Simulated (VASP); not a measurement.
# LaNiBN (P4/nmm) in VASP: single point with PBEsol

Aim: the single point of LaNiBN with PBEsol.

All numbers are computed with VASP 6.6.1; they aren't measurements. Logs are shortened: lines on timing, memory, paths and dates and some standing lists are left out, and cuts for length are marked.

## 1. The cell of the first run

Symmetry: P4/nmm, No. 129, tetragonal system. The conventional cell has a = 3.713 Å, b = 3.713 Å, c = 7.330 Å, α = 90.00°, β = 90.00°, γ = 90.00°. La (site symmetry 4mm) is surrounded by 5 N at 2.50 to 2.63 Å. Around Ni (site symmetry -4m2) lie 4 B at 2.11 Å. B (site symmetry 4mm) is surrounded by 1 N at 1.45 Å. Around N (site symmetry 4mm) lie 1 B at 1.45 Å.

## 2. Single point, PBEsol (the perfect crystal in a cell of 16 atoms)

INCAR

```
SYSTEM = LaNiBN
  ALGO = Normal
  EDIFF = 1E-7
  ENCUT = 520
  GGA = PS
  ISIF = 2
  ISMEAR = 0
  LASPH = .True.
  LCHARG = .False.
  LREAL = Auto
  LWAVE = .False.
  NBANDS = 72
  NELM = 100
  PREC = Accurate
  SIGMA = 0.05
```

KPOINTS

```
Automatic mesh
0
Gamma
  4 4 3
  0.5 0.5 0
```

POSCAR

```
LaNiBN
1.0
    3.7134605946     -3.7134605946      0.0000000000
    3.7134605946      3.7134605946      0.0000000000
    0.0000000000      0.0000000000      7.3303563221
La Ni B N
4 4 4 4
Direct
    0.2500000000      0.2500000000      0.1769844520
    0.7500000000      0.7500000000      0.1769844520
    0.2500000000      0.7500000000      0.8230155480
    0.7500000000      0.2500000000      0.8230155480
    0.0000000000      0.0000000000      0.5000000000
    0.5000000000      0.5000000000      0.5000000000
    0.0000000000      0.5000000000      0.5000000000
    0.5000000000      0.0000000000      0.5000000000
    0.7500000000      0.2500000000      0.3618928512
    0.2500000000      0.7500000000      0.3618928512
    0.2500000000      0.2500000000      0.6381071488
    0.7500000000      0.7500000000      0.6381071488
    0.2500000000      0.7500000000      0.1644698910
    0.7500000000      0.2500000000      0.1644698910
    0.7500000000      0.7500000000      0.8355301090
    0.2500000000      0.2500000000      0.8355301090
```

Potentials or basis: VASP PAW PBE potentials, release 64 (La, Ni, B, N).

Run with:

```console
$ cat potpaw_PBE.64/La/POTCAR potpaw_PBE.64/Ni/POTCAR potpaw_PBE.64/B/POTCAR potpaw_PBE.64/N/POTCAR > POTCAR
$ mpirun -np 1 vasp_std > vasp.out
```

OUTCAR:

```text
SYSTEM = LaNiBN
   EDIFF = 1E-7
   ENCUT = 520
   GGA = PS
   ISIF = 2
   ISMEAR = 0
   LASPH = .True.
   LREAL = Auto
   NELM = 100
   PREC = Accurate

 ion  position               nearest neighbor table
   1  0.250  0.250  0.177-  16 2.50  14 2.63  13 2.63  13 2.63  14 2.63   6 3.01   7 3.01   8 3.01
                             5 3.01
   2  0.750  0.750  0.177-  15 2.50  14 2.63  13 2.63  14 2.63  13 2.63   6 3.01   7 3.01   8 3.01
                             5 3.01
   3  0.250  0.750  0.823-  13 2.50  15 2.63  16 2.63  16 2.63  15 2.63   6 3.01   7 3.01   8 3.01
                             5 3.01
   4  0.750  0.250  0.823-  14 2.50  15 2.63  16 2.63  15 2.63  16 2.63   6 3.01   7 3.01   8 3.01
                             5 3.01
   5  0.000  0.000  0.500-   9 2.11  10 2.11  11 2.11  12 2.11   7 2.63   8 2.63   7 2.63   8 2.63
                             1 3.01   2 3.01   3 3.01   4 3.01
   6  0.500  0.500  0.500-   9 2.11  10 2.11  11 2.11  12 2.11   7 2.63   8 2.63   8 2.63   7 2.63
                             1 3.01   2 3.01   3 3.01   4 3.01
   7  0.000  0.500  0.500-   9 2.11  10 2.11  11 2.11  12 2.11   5 2.63   6 2.63   5 2.63   6 2.63
                             1 3.01   2 3.01   3 3.01   4 3.01
   8  0.500  0.000  0.500-   9 2.11  10 2.11  11 2.11  12 2.11   5 2.63   6 2.63   6 2.63   5 2.63
                             1 3.01   2 3.01   3 3.01   4 3.01
   9  0.750  0.250  0.362-  14 1.45   6 2.11   7 2.11   8 2.11   5 2.11
[... 14 lines left out ...]
 A1 = (   3.7134605946,  -3.7134605946,   0.0000000000)
 A2 = (   3.7134605946,   3.7134605946,   0.0000000000)
 A3 = (   0.0000000000,   0.0000000000,   7.3303563221)

Analysis of symmetry for initial positions (statically):
=====================================================================
 Subroutine PRICEL returns following result:

  LATTYP: Found a simple tetragonal cell.
 ALAT       =     3.7134605946
 C/A-ratio  =     1.9739959898

  Lattice vectors:

 A1 = (   0.0000000000,  -3.7134605946,   0.0000000000)
 A2 = (   3.7134605946,   0.0000000000,   0.0000000000)
 A3 = (   0.0000000000,   0.0000000000,   7.3303563221)

   2 primitive cells build up your supercell.

 Routine SETGRP: Setting up the symmetry group for a
 simple tetragonal supercell.

 Subroutine GETGRP returns: Found 16 space group operations
 (whereof  8 operations were pure point group operations)
 out of a pool of 16 trial point group operations.

The static configuration has the point symmetry D_2d.
 The point group associated with its full space group is D_4h.

Analysis of symmetry for dynamics (positions and initial velocities):
[... 125 lines left out ...]
   TEBEG  =    0.0;   TEEND  =   0.0 temperature during run
   PSTRESS=    0.0 pullay stress
   NELECT =     116.0000    total number of electrons
   NUPDOWN=      -1.0000    fix difference up-down
   EMIN   =  10.00;   EMAX   =-10.00  energy-range for DOS
   EFERMI =   0.00;   METHOD = LEGACY
   ISMEAR =     0;   SIGMA  =   0.05  broadening in eV -4-tet -1-fermi 0-gaus
   EFERMI_NEDOS =   21; number of points for ismear=-14 and -15
   IALGO  =     38    algorithm
   IMIX   =      4    mixing-type and parameters
     AMIX     =   0.40;   BMIX     =  1.00
     AMIX_MAG =   1.60;   BMIX_MAG =  1.00
  volume/ion in A,a.u.               =      12.64        85.27
  Fermi-wavevector in a.u.,A,eV,Ry     =   1.360369  2.570724 25.178977  1.850603
  Thomas-Fermi vector in A             =   2.487037
   LORBIT       =      0    0 simple, 1 ext, 2 COOP (PROOUT), +10 PAW based schemes
   GGA     = PS    functional components
   LHFCALC =     F    Hartree Fock is set to
   AEXX    =    0.0000 exact exchange contribution
   IVDW    =     0    specifies the selected vdW correction
   LEPSILON=     F    determine dielectric tensor
   LRPA    =     F    only Hartree local field effects (RPA)
 non-spin polarized calculation
 Gauss-broadening in eV      SIGMA  =   0.05
  energy-cutoff  :      520.00
  volume of cell :      202.17
 maximum number of plane-waves:      5447
 NGX is ok and might be reduce to    40
   NGX = 19   NGY = 19   NGZ = 27

 number of electron     115.9999978 magnetization

 Free energy of the ion-electron system (eV)
  ---------------------------------------------------
  ext. energy  EPLUGINS =         0.00000000
  ---------------------------------------------------
  free energy    TOTEN  =      -124.98390139 eV

  energy without entropy =     -124.97426417  energy(sigma->0) =     -124.97908278

 E-fermi :   9.8416     XC(G=0): -11.9802

 val. band max:        9.8357052014   @ k =   0.1250   0.1250   0.3333
 cond. band min:       9.8465569008   @ k =   0.1250   0.1250   0.3333
 fundamental gap:      0.0108516994
 Fermi energy:         9.8416284576

 k-point     1 :       0.1250    0.1250    0.0000
  band No.  band energies     occupation
      1     -22.1942      2.00000
      2     -22.0095      2.00000
      3     -21.9387      2.00000
      4     -21.9387      2.00000
      5      -7.2420      2.00000
      6      -7.2420      2.00000
[... 427 lines left out ...]
     69      12.4748      0.00000
     70      12.6220      0.00000
 [bands above 70 left out]

------------------------ aborting loop because EDIFF is reached ----------------------------------------

  FORCE on cell =-STRESS in cart. coord.  units (eV):
  Direction    XX          YY          ZZ          XY          YZ          ZX
  --------------------------------------------------------------------------------------
  -------------------------------------------------------------------------------------
  Total       -0.0958486     -0.0958486      0.4064236      0.0000000     -0.0000000      0.0000000
  in kB       -0.7595980     -0.7595980      3.2208963      0.0000000     -0.0000000      0.0000000
  external PRESSURE =       0.5672334 kB  Pullay stress =       0.0000000 kB

 VOLUME and BASIS-vectors are now :
 -----------------------------------------------------------------------------
  energy-cutoff  :      520.00
  volume of cell :      202.17
      direct lattice vectors                 reciprocal lattice vectors
     3.713460595 -3.713460595  0.000000000     0.134645296 -0.134645296  0.000000000
     3.713460595  3.713460595  0.000000000     0.134645296  0.134645296  0.000000000
     0.000000000  0.000000000  7.330356322     0.000000000  0.000000000  0.136419016

 POSITION                                       TOTAL-FORCE (eV/Angst)
 -----------------------------------------------------------------------------------
      1.85673      0.00000      1.29736         0.000000     -0.000000     -0.122300
      5.57019      0.00000      1.29736         0.000000     -0.000000     -0.122300
      3.71346      1.85673      6.03300        -0.000000     -0.000000      0.122300
      3.71346     -1.85673      6.03300         0.000000      0.000000      0.122300
      0.00000      0.00000      3.66518        -0.000000     -0.000000      0.000000
      3.71346      0.00000      3.66518         0.000000      0.000000      0.000000
[... 8 lines left out ...]
      5.57019      0.00000      6.12473         0.000000      0.000000     -0.020381
      1.85673      0.00000      6.12473        -0.000000      0.000000     -0.020381
 -----------------------------------------------------------------------------------
    total drift:                                0.000000      0.000000     -0.000000

  FREE ENERGIE OF THE ION-ELECTRON SYSTEM (eV)
  ---------------------------------------------------
  free  energy   TOTEN  =      -124.9839013904 eV

  energy  without entropy=     -124.9742641678  energy(sigma->0) =     -124.97908278
```

OSZICAR:

```text
N       E                     dE             d eps       ncg     rms          rms(c)
DAV:   1     0.136916473830E+04    0.13692E+04   -0.41627E+04   864   0.250E+03
DAV:   2     0.329911096523E+03   -0.10393E+04   -0.97576E+03  1008   0.503E+02
DAV:   3    -0.399867783890E+02   -0.36990E+03   -0.35532E+03  1296   0.283E+02
[... 14 lines left out ...]
DAV:  18    -0.124983892370E+03   -0.10735E-04   -0.21588E-04  1664   0.908E-02    0.151E-02
DAV:  19    -0.124983897712E+03   -0.53424E-05   -0.53182E-05  1704   0.425E-02    0.173E-02
DAV:  20    -0.124983900767E+03   -0.30541E-05   -0.25036E-05  1704   0.201E-02    0.323E-02
DAV:  21    -0.124983900889E+03   -0.12278E-06   -0.47571E-06  1496   0.145E-02    0.192E-02
DAV:  22    -0.124983901467E+03   -0.57759E-06   -0.38027E-06  1632   0.102E-02    0.139E-02
DAV:  23    -0.124983901390E+03    0.76583E-07   -0.40349E-07   744   0.450E-03
   1 F= -.12498390E+03 E0= -.12497908E+03  d E =-.963722E-02
```

stdout:

```text
POSCAR found type information on POSCAR LaNiB N
 POSCAR found :  4 types and      16 ions
 scaLAPACK will be used
 -----------------------------------------------------------------------------
|                                                                             |
|                                                                             |
|     You enforced a specific xc type in the INCAR file but a different       |
|     I HOPE YOU KNOW WHAT YOU ARE DOING!                                     |
|                                                                             |
 -----------------------------------------------------------------------------

 LDA part: xc-table for (Slater+PW92), standard interpolation
 POSCAR, INCAR and KPOINTS ok, starting setup
 FFT: planning ... GRIDC
 FFT: planning ... GRID_SOFT
 FFT: planning ... GRID
 WAVECAR not read
 entering main loop
```

Run time: 3.2 min. Hardware: 1 thread of AMD EPYC 9R45 (Zen 5), shared host; peak memory 0.3 GiB.

What came out:

| Quantity | Value |
| --- | --- |
| Free energy | -124.9839 eV |
| Pressure | 0.1 GPa |
| Largest force | 0.172 eV/Å |
| Band gap on the k mesh | none (metal or under the smearing width) |

Forces on the atoms (eV/Å):
```
La   0.000  0.000 -0.122
La   0.000  0.000 -0.122
La   0.000  0.000  0.122
La   0.000  0.000  0.122
Ni   0.000  0.000  0.000
Ni   0.000  0.000  0.000
Ni   0.000  0.000  0.000
Ni   0.000  0.000  0.000
B    0.000  0.000 -0.172
B    0.000  0.000 -0.172
B    0.000  0.000  0.172
B    0.000  0.000  0.172
N    0.000  0.000  0.020
N    0.000  0.000  0.020
N    0.000  0.000 -0.020
N    0.000  0.000 -0.020
```

Caveat: the PAW data sets were made with another functional, which shifts forces and pressure a little; the run has no spin polarisation. The run has no spin-orbit coupling, so splittings on La are missing.
